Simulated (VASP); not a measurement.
# Which magnetic order does CuWO4 take?, part 2 of 3

Wanted: the lowest of several collinear orders of CuWO4. The start is a cell from a database of measured crystal structures.

VASP 6.6.1, plane waves and PAW; the level of theory is named at each step.

Still holding for the runs below: The magnetic state follows from one typed start and may not be the lowest.

So far, largest spin moment in the PAW sphere (μB): step 2 (magnetic order, 12 atoms, start order ferro) 0.761.

## (3) Magnetic order, 12 atoms, start order antiferro

This step: PBE, DFT+U (Cu d 6 eV), spin-polarised, from moments of both signs; plane waves and PAW (Cu, W, O) (VASP 6.6.1).

Contents of INCAR:

```
SYSTEM = CuWO4
PREC = Normal
ENCUT = 480
EDIFF = 1E-06
NELM = 150
ISMEAR = -1
SIGMA = 0.02
LREAL = .FALSE.
ALGO = Normal
GGA = PE
NBANDS = 52
ISPIN = 2
MAGMOM = 1 -1 0 0 0 0 0 0 0 0 0 0
LDAU = .TRUE.
LDAUTYPE = 2
LDAUL = 2 -1 -1
LDAUU = 6 0 0
LDAUJ = 0 0 0
LDAUPRINT = 1
LASPH = .TRUE.
LMAXMIX = 4
LORBIT = 11
LWAVE = .FALSE.
LCHARG = .TRUE.
KPAR = 4
AMIX = 0.2
BMIX = 1E-04
AMIX_MAG = 0.8
BMIX_MAG = 1E-04
```

Contents of POSCAR:

```
CuWO4
1.0
    4.6964000000      0.0000000000      0.0000000000
    0.2074845662      4.8691813598      0.0000000000
    0.7315390857      0.1347758051      5.7810405412
Cu W O
2 2 8
Direct
    0.4962000000      0.7638000000      0.6621000000
    0.5038000000      0.2362000000      0.3379000000
    0.0166000000      0.7330000000      0.1745000000
    0.9834000000      0.2670000000      0.8255000000
    0.2481000000      0.5829000000      0.3556000000
    0.7519000000      0.4171000000      0.6444000000
    0.2243000000      0.5676000000      0.8769000000
    0.7757000000      0.4324000000      0.1231000000
    0.7293000000      0.9044000000      0.3859000000
    0.2707000000      0.0956000000      0.6141000000
    0.7845000000      0.9488000000      0.9036000000
    0.2155000000      0.0512000000      0.0964000000
```

Contents of KPOINTS:

```
Automatic mesh
0
Gamma
6 6 6
0 0 0
```

The projector-augmented-wave data sets are Cu, W and O (PBE family, release 64).

The run is started by

```bash
$ mpirun -np 4 vasp_std
```

The program printed:

```text
[... set-up lines as in an earlier step ...]
 entering main loop
       N       E                     dE             d eps       ncg     rms          rms(c)
DAV:   1     0.101775882452E+04    0.10178E+04   -0.36785E+04 23324   0.182E+03
DAV:   2     0.793485593137E+02   -0.93841E+03   -0.86977E+03 25548   0.502E+02
DAV:   3    -0.955996072013E+02   -0.17495E+03   -0.16685E+03 26260   0.224E+02
DAV:   4    -0.108563638896E+03   -0.12964E+02   -0.12734E+02 33416   0.665E+01
DAV:   5    -0.109007766861E+03   -0.44413E+00   -0.44269E+00 31936   0.116E+01    0.790E+01
DAV:   6    -0.905085853798E+02    0.18499E+02   -0.35189E+01 34840   0.650E+01    0.455E+01
DAV:   7    -0.891343159280E+02    0.13743E+01   -0.22423E+01 39304   0.878E+01    0.194E+01
DAV:   8    -0.890569635637E+02    0.77352E-01   -0.74870E+00 36632   0.387E+01    0.188E+01
DAV:   9    -0.887115933173E+02    0.34537E+00   -0.13521E+00 35040   0.139E+01    0.227E+00
DAV:  10    -0.886925784727E+02    0.19015E-01   -0.26860E-01 34832   0.469E+00    0.225E+00
DAV:  11    -0.886938688977E+02   -0.12904E-02   -0.48108E-02 33784   0.557E+00    0.793E-01
DAV:  12    -0.886880575975E+02    0.58113E-02   -0.24318E-02 34968   0.228E+00    0.694E-01
DAV:  13    -0.886887872728E+02   -0.72968E-03   -0.43549E-03 32344   0.476E-01    0.207E-01
DAV:  14    -0.886889206200E+02   -0.13335E-03   -0.50370E-04 36152   0.231E-01    0.119E-01
DAV:  15    -0.886889581513E+02   -0.37531E-04   -0.14079E-04 35984   0.234E-01    0.838E-02
DAV:  16    -0.886890133610E+02   -0.55210E-04   -0.15909E-04 36784   0.143E-01    0.236E-02
DAV:  17    -0.886890196614E+02   -0.63005E-05   -0.42887E-05 38912   0.128E-01    0.317E-02
DAV:  18    -0.886890204068E+02   -0.74537E-06   -0.10785E-05 31304   0.309E-02    0.145E-02
DAV:  19    -0.886890229021E+02   -0.24953E-05   -0.16836E-06 14384   0.385E-02    0.781E-03
DAV:  20    -0.886890254761E+02   -0.25741E-05   -0.29571E-06 17712   0.545E-02    0.641E-03
DAV:  21    -0.886890267260E+02   -0.12499E-05   -0.30826E-06 19984   0.343E-02    0.338E-03
DAV:  22    -0.886890276850E+02   -0.95897E-06   -0.29151E-06 19992   0.262E-02
   1 F= -.88689028E+02 E0= -.88689028E+02  d E =-.827857E-11  mag=    -0.0000
```

Wall time 2.9 min (4 MPI ranks of AMD EPYC 9R45, shared host); peak memory 3.5 GiB; 12 min of CPU time.

From OUTCAR (step 3):

```text
The static configuration has the point symmetry S_2 .

 Found    112 irreducible k-points:

   NELECT =      82.0000    total number of electrons

atom =   1  type =  1  l = 2

 onsite density matrix

spin component  1

  0.9990 -0.0063  0.0138 -0.0091  0.0090
 -0.0063  0.9834 -0.0046  0.0074  0.0001
  0.0138 -0.0046  0.9873 -0.0073  0.0054
 -0.0091  0.0074 -0.0073  0.9900 -0.0043
  0.0090  0.0001  0.0054 -0.0043  0.9816

spin component  2

  0.6575  0.1206 -0.2196  0.2135 -0.1235
  0.1206  0.9336  0.0828 -0.0770  0.0499
 -0.2196  0.0828  0.8255  0.1457 -0.0856
  0.2135 -0.0770  0.1457  0.8414  0.0822
 -0.1235  0.0499 -0.0856  0.0822  0.9286

 occupancies and eigenvectors

  o =  0.2727  v =  0.0000  0.0000  0.0000  0.0000  0.0000 -0.6745  0.2528 -0.4636  0.4442 -0.2625      0.0000  0.0000  0.0000  0.0000  0.0000  0.0000  0.0000  0.0000  0.0000  0.0000
  o =  0.9739  v =  0.0000  0.0000  0.0000  0.0000  0.0000 -0.3122 -0.5772  0.0363  0.3007  0.6911      0.0000  0.0000  0.0000  0.0000  0.0000  0.0000  0.0000  0.0000  0.0000  0.0000
  o =  0.9757  v =  0.3014  0.5618 -0.0058 -0.3164 -0.7024  0.0000  0.0000  0.0000  0.0000  0.0000      0.0000  0.0000  0.0000  0.0000  0.0000  0.0000  0.0000  0.0000  0.0000  0.0000
  o =  0.9766  v =  0.0000  0.0000  0.0000  0.0000  0.0000 -0.4458  0.1612  0.8680  0.0563 -0.1369      0.0000  0.0000  0.0000  0.0000  0.0000  0.0000  0.0000  0.0000  0.0000  0.0000
  o =  0.9781  v = -0.4613  0.1473  0.8669  0.0470 -0.1084  0.0000  0.0000  0.0000  0.0000  0.0000      0.0000  0.0000  0.0000  0.0000  0.0000  0.0000  0.0000  0.0000  0.0000  0.0000
  o =  0.9796  v =  0.0000  0.0000  0.0000  0.0000  0.0000 -0.2812  0.5486 -0.1222 -0.5308  0.5686      0.0000  0.0000  0.0000  0.0000  0.0000  0.0000  0.0000  0.0000  0.0000  0.0000
  o =  0.9806  v = -0.2476  0.5658 -0.1274 -0.5160  0.5798  0.0000  0.0000  0.0000  0.0000  0.0000      0.0000  0.0000  0.0000  0.0000  0.0000  0.0000  0.0000  0.0000  0.0000  0.0000
  o =  0.9838  v =  0.0000  0.0000  0.0000  0.0000  0.0000 -0.4120 -0.5253 -0.1243 -0.6537 -0.3339      0.0000  0.0000  0.0000  0.0000  0.0000  0.0000  0.0000  0.0000  0.0000  0.0000
  o =  0.9868  v =  0.4120  0.5244  0.1301  0.6732  0.2919  0.0000  0.0000  0.0000  0.0000  0.0000      0.0000  0.0000  0.0000  0.0000  0.0000  0.0000  0.0000  0.0000  0.0000  0.0000
  o =  1.0200  v = -0.6822  0.2599 -0.4639  0.4222 -0.2712  0.0000  0.0000  0.0000  0.0000  0.0000      0.0000  0.0000  0.0000  0.0000  0.0000  0.0000  0.0000  0.0000  0.0000  0.0000

atom =   2  type =  1  l = 2

 onsite density matrix

spin component  1

spin component  2

 occupancies and eigenvectors

  o =  0.2727  v = -0.6745  0.2528 -0.4636  0.4442 -0.2625  0.0000  0.0000  0.0000  0.0000  0.0000      0.0000  0.0000  0.0000  0.0000  0.0000  0.0000  0.0000  0.0000  0.0000  0.0000
  o =  0.9739  v = -0.3122 -0.5772  0.0363  0.3007  0.6911  0.0000  0.0000  0.0000  0.0000  0.0000      0.0000  0.0000  0.0000  0.0000  0.0000  0.0000  0.0000  0.0000  0.0000  0.0000
  o =  0.9757  v =  0.0000  0.0000  0.0000  0.0000  0.0000  0.3014  0.5618 -0.0058 -0.3164 -0.7024      0.0000  0.0000  0.0000  0.0000  0.0000  0.0000  0.0000  0.0000  0.0000  0.0000
  o =  0.9766  v = -0.4458  0.1612  0.8680  0.0563 -0.1369  0.0000  0.0000  0.0000  0.0000  0.0000      0.0000  0.0000  0.0000  0.0000  0.0000  0.0000  0.0000  0.0000  0.0000  0.0000
  o =  0.9781  v =  0.0000  0.0000  0.0000  0.0000  0.0000 -0.4613  0.1473  0.8669  0.0470 -0.1084      0.0000  0.0000  0.0000  0.0000  0.0000  0.0000  0.0000  0.0000  0.0000  0.0000
  o =  0.9796  v = -0.2812  0.5486 -0.1222 -0.5308  0.5686  0.0000  0.0000  0.0000  0.0000  0.0000      0.0000  0.0000  0.0000  0.0000  0.0000  0.0000  0.0000  0.0000  0.0000  0.0000
  o =  0.9806  v =  0.0000  0.0000  0.0000  0.0000  0.0000 -0.2476  0.5658 -0.1274 -0.5160  0.5798      0.0000  0.0000  0.0000  0.0000  0.0000  0.0000  0.0000  0.0000  0.0000  0.0000
  o =  0.9838  v = -0.4120 -0.5253 -0.1243 -0.6537 -0.3339  0.0000  0.0000  0.0000  0.0000  0.0000      0.0000  0.0000  0.0000  0.0000  0.0000  0.0000  0.0000  0.0000  0.0000  0.0000
  o =  0.9868  v =  0.0000  0.0000  0.0000  0.0000  0.0000  0.4120  0.5244  0.1301  0.6732  0.2919      0.0000  0.0000  0.0000  0.0000  0.0000  0.0000  0.0000  0.0000  0.0000  0.0000
  o =  1.0200  v =  0.0000  0.0000  0.0000  0.0000  0.0000 -0.6822  0.2599 -0.4639  0.4222 -0.2712      0.0000  0.0000  0.0000  0.0000  0.0000  0.0000  0.0000  0.0000  0.0000  0.0000

 E-fermi :   3.1762

 spin component 1
 k-point     1 :       0.0000    0.0000    0.0000
  band No.  band energies     occupation
    ...
     37       1.7158      1.00000
     38       1.8212      1.00000
     39       2.3181      1.00000
     40       2.4050      1.00000
     41       2.6489      1.00000
     42       4.6599      0.00000
     43       6.0855      0.00000
     44       6.3531      0.00000
     45       6.6887      0.00000
     46       6.8544      0.00000
    ...

 k-point     2 :       0.1667   -0.0000   -0.0000
  band No.  band energies     occupation
    ...
     37       1.6981      1.00000
     38       1.9342      1.00000
     39       2.2127      1.00000
     40       2.4263      1.00000
     41       2.5600      1.00000
     42       4.7225      0.00000
     43       6.0855      0.00000
     44       6.2946      0.00000
     45       6.6067      0.00000
     46       6.8325      0.00000
    ...

 k-point     3 :       0.3333   -0.0000   -0.0000
  band No.  band energies     occupation
    ...
     37       1.8788      1.00000
     38       1.9839      1.00000
     39       2.1066      1.00000
     40       2.3579      1.00000
     41       2.6182      1.00000
     42       4.8827      0.00000
     43       6.1502      0.00000
     44       6.1970      0.00000
     45       6.4519      0.00000
     46       6.8391      0.00000
    ...

 k-point     4 :       0.5000    0.0000    0.0000
  band No.  band energies     occupation
    ...
     37       1.8151      1.00000
     38       2.0541      1.00000
     39       2.1542      1.00000
     40       2.3647      1.00000
     41       2.6495      1.00000
     42       4.9833      0.00000
     43       6.1415      0.00000
     44       6.2231      0.00000
     45       6.3649      0.00000
     46       6.8646      0.00000
    ...

  Total        6.5589851      5.6150787      5.8283753     -0.5239226     -1.1112474      3.0029292
  in kB       79.4914071     68.0517642     70.6368044     -6.3496623    -13.4677270     36.3939022
  external PRESSURE =      72.7266586 kB  Pullay stress =       0.0000000 kB

 POSITION                                       TOTAL-FORCE (eV/Angst)
 -----------------------------------------------------------------------------------
      2.97318      3.80832      3.82763         0.442379     -0.291446     -0.075668
      2.66224      1.19564      1.95341        -0.442379      0.291446      0.075668
      0.35770      3.59263      1.00879        -0.886340      3.125804     -0.547469
      5.27772      1.41133      4.77225         0.886340     -3.125804      0.547469
      1.54625      2.88617      2.05574         1.343347     -1.387158      1.100347
      4.08917      2.11779      3.72530        -1.343347      1.387158     -1.100347
      1.81266      2.88193      5.06939         0.099713      0.477282      0.444375
      3.82277      2.12202      0.71165        -0.099713     -0.477282     -0.444375
      3.89503      4.45570      2.23090         0.567840     -0.471927     -0.452487
      1.74039      0.54826      3.55014        -0.567840      0.471927      0.452487
      4.54221      4.74166      5.22375         0.139196     -0.002990      0.066289
      1.09322      0.26229      0.55729        -0.139196      0.002990     -0.066289
 -----------------------------------------------------------------------------------
    total drift:                                0.000000      0.000000      0.000000

  FREE ENERGIE OF THE ION-ELECTRON SYSTEM (eV)
  ---------------------------------------------------
  free  energy   TOTEN  =       -88.6890276850 eV

  energy  without entropy=      -88.6890276850  energy(sigma->0) =      -88.68902769

 total charge
# of ion       s       p       d       tot
------------------------------------------
    1        0.327   0.370   9.108   9.804
    2        0.327   0.370   9.108   9.804
    3        0.742   1.067   4.243   6.052
    4        0.742   1.067   4.243   6.052
    5        1.585   3.474   0.000   5.059
    6        1.585   3.474   0.000   5.059
    7        1.568   3.521   0.000   5.089
    8        1.568   3.521   0.000   5.089
    9        1.568   3.487   0.000   5.054
   10        1.568   3.487   0.000   5.054
   11        1.580   3.451   0.000   5.032
   12        1.580   3.451   0.000   5.032
--------------------------------------------------
tot         14.739  30.739  26.702  72.180

 magnetization (x)
# of ion       s       p       d       tot
------------------------------------------
    1        0.001   0.001   0.755   0.756
    2       -0.001  -0.001  -0.755  -0.756
    3       -0.002  -0.002  -0.010  -0.014
    4        0.002   0.002   0.010   0.014
    5       -0.004  -0.025   0.000  -0.029
    6        0.004   0.025   0.000   0.029
    7        0.004   0.022   0.000   0.026
    8       -0.004  -0.022   0.000  -0.026
    9        0.000  -0.007   0.000  -0.007
   10       -0.000   0.007   0.000   0.007
   11       -0.000  -0.001   0.000  -0.001
   12        0.000   0.001   0.000   0.001
--------------------------------------------------
tot          0.000   0.000   0.000   0.000

[... 8 parts as in an earlier step ...]

[... 4 further parts left out ...]
```

This step gave:

```yaml
electronic_cycles: 22
free_energy_toten: -88.6890 eV
fermi_energy: 3.176 eV
gap_on_the_k_mesh: 1.926 eV
least_direct_gap_on_the_k_mesh: 2.011 eV
```

Spin moment in the PAW sphere by atom:

```csv
atom,spin moment in the PAW sphere (μB)
Cu1,0.756
Cu2,-0.756
W3,-0.014
W4,0.014
O5,-0.029
O6,0.029
O7,0.026
O8,-0.026
O9,-0.007
O10,0.007
O11,-0.001
O12,0.001
```

Force by atom:

```csv
atom,x (eV/Å),y (eV/Å),z (eV/Å),size
Cu1,0.44,-0.29,-0.08,0.54
Cu2,-0.44,0.29,0.08,0.54
W3,-0.89,3.13,-0.55,3.29
W4,0.89,-3.13,0.55,3.29
O5,1.34,-1.39,1.10,2.22
O6,-1.34,1.39,-1.10,2.22
O7,0.10,0.48,0.44,0.66
O8,-0.10,-0.48,-0.44,0.66
O9,0.57,-0.47,-0.45,0.87
O10,-0.57,0.47,0.45,0.87
O11,0.14,0.00,0.07,0.15
O12,-0.14,0.00,-0.07,0.15
```

Spin density in the ab plane at fractional z = 0.356, with atoms of Cu and O within 0.2 Å of it.

Values in e/Å³, 14 rows by 14 columns, each cell a mean:
```
 0.0  0.0  0.0  0.0  0.0  0.0  0.0  0.0  0.0 -0.1 -0.1  0.0  0.0  0.0
 0.0  0.0  0.0  0.0  0.0  0.0  0.0  0.0  0.0  0.0  0.0  0.0  0.0  0.0
 0.0  0.0  0.0  0.0  0.0  0.0  0.0  0.0  0.0  0.0  0.0  0.0  0.0  0.0
 0.0  0.0  0.0  0.0  0.0  0.0  0.0  0.0  0.0  0.0  0.0  0.0  0.0  0.0
 0.0  0.0  0.0  0.0  0.0  0.0  0.0  0.0  0.0  0.0  0.0  0.0  0.0  0.0
 0.0  0.0  0.0  0.0 -0.1  0.0  0.0  0.0  0.0  0.0  0.0  0.0  0.0  0.0
 0.0  0.0  0.0 -0.1 -0.1  0.0  0.0  0.0  0.0  0.0  0.0  0.0  0.0  0.0
 0.0  0.0  0.0  0.0  0.0  0.0  0.0  0.0  0.0  0.0  0.0  0.0  0.0  0.0
 0.0  0.0  0.0  0.0  0.0 -0.1 -0.3 -0.1  0.0  0.0  0.0  0.0  0.0  0.0
 0.0  0.0  0.0  0.0  0.0 -0.2 -0.9 -0.7 -0.2  0.0  0.0  0.0  0.0  0.0
 0.0  0.0  0.0  0.0  0.0 -0.2 -1.0 -1.3 -0.6  0.0  0.0  0.0  0.0  0.0
 0.0  0.0  0.0  0.0  0.0 -0.1 -0.5 -0.8 -0.7 -0.1  0.0  0.0  0.0  0.0
 0.0  0.0  0.0  0.0  0.0  0.0  0.0 -0.1 -0.2  0.0  0.0  0.0  0.0  0.0
 0.0  0.0  0.0  0.0  0.0  0.0  0.0  0.0  0.0  0.0  0.0  0.0  0.0  0.0
```
Columns run along a (4.7 Å), rows up along b (4.9 Å). Atoms in or near the plane, at fractional coordinates: Cu at (0.50, 0.24), O at (0.25, 0.58), O at (0.73, 0.90).

Valence density in the ab plane at fractional z = 0.356, with atoms of Cu and O within 0.2 Å of it. It is the smooth field of the valence electrons, not physical close to the nuclei.

Ten steps, logarithmic in the rise over the least value, from '0' (0 e/Å³) to '9' (14 e/Å³), each cell a mean:
```
10000002478752
11100002478753
21221101356542
23444210123322
24676420011111
24788521000011
23677521000001
12354322111000
00122345421000
00012589741000
00012699851000
00002578742100
00001245433210
00000112356531
```
Columns run along a (4.7 Å), rows up along b (4.9 Å). Atoms in or near the plane, at fractional coordinates: Cu at (0.50, 0.24), O at (0.25, 0.58), O at (0.73, 0.90).

The largest moment at the end is 0.76 μB, and the moments of the cell sum to 0.00 μB.

[end of part 2 of 3]

[Lines on the potential files, build, host, timing and source positions are cut from VASP's logs without a mark.]

[Logs are printed without paths, hosts, clocks, repeated set-up lines and the standing remarks that a program may print on its own settings, such as how far it seeks lower states.]

[Hosts, paths, dates, database ids (printed as entryN), source tags and the programs' standing remarks are cut or masked in the printed files.]

[Runs that stopped without an error message from VASP are left out.]

[In band tables of VASP the shares of atoms and orbitals are scaled to a sum of 1 inside the atoms' spheres.]
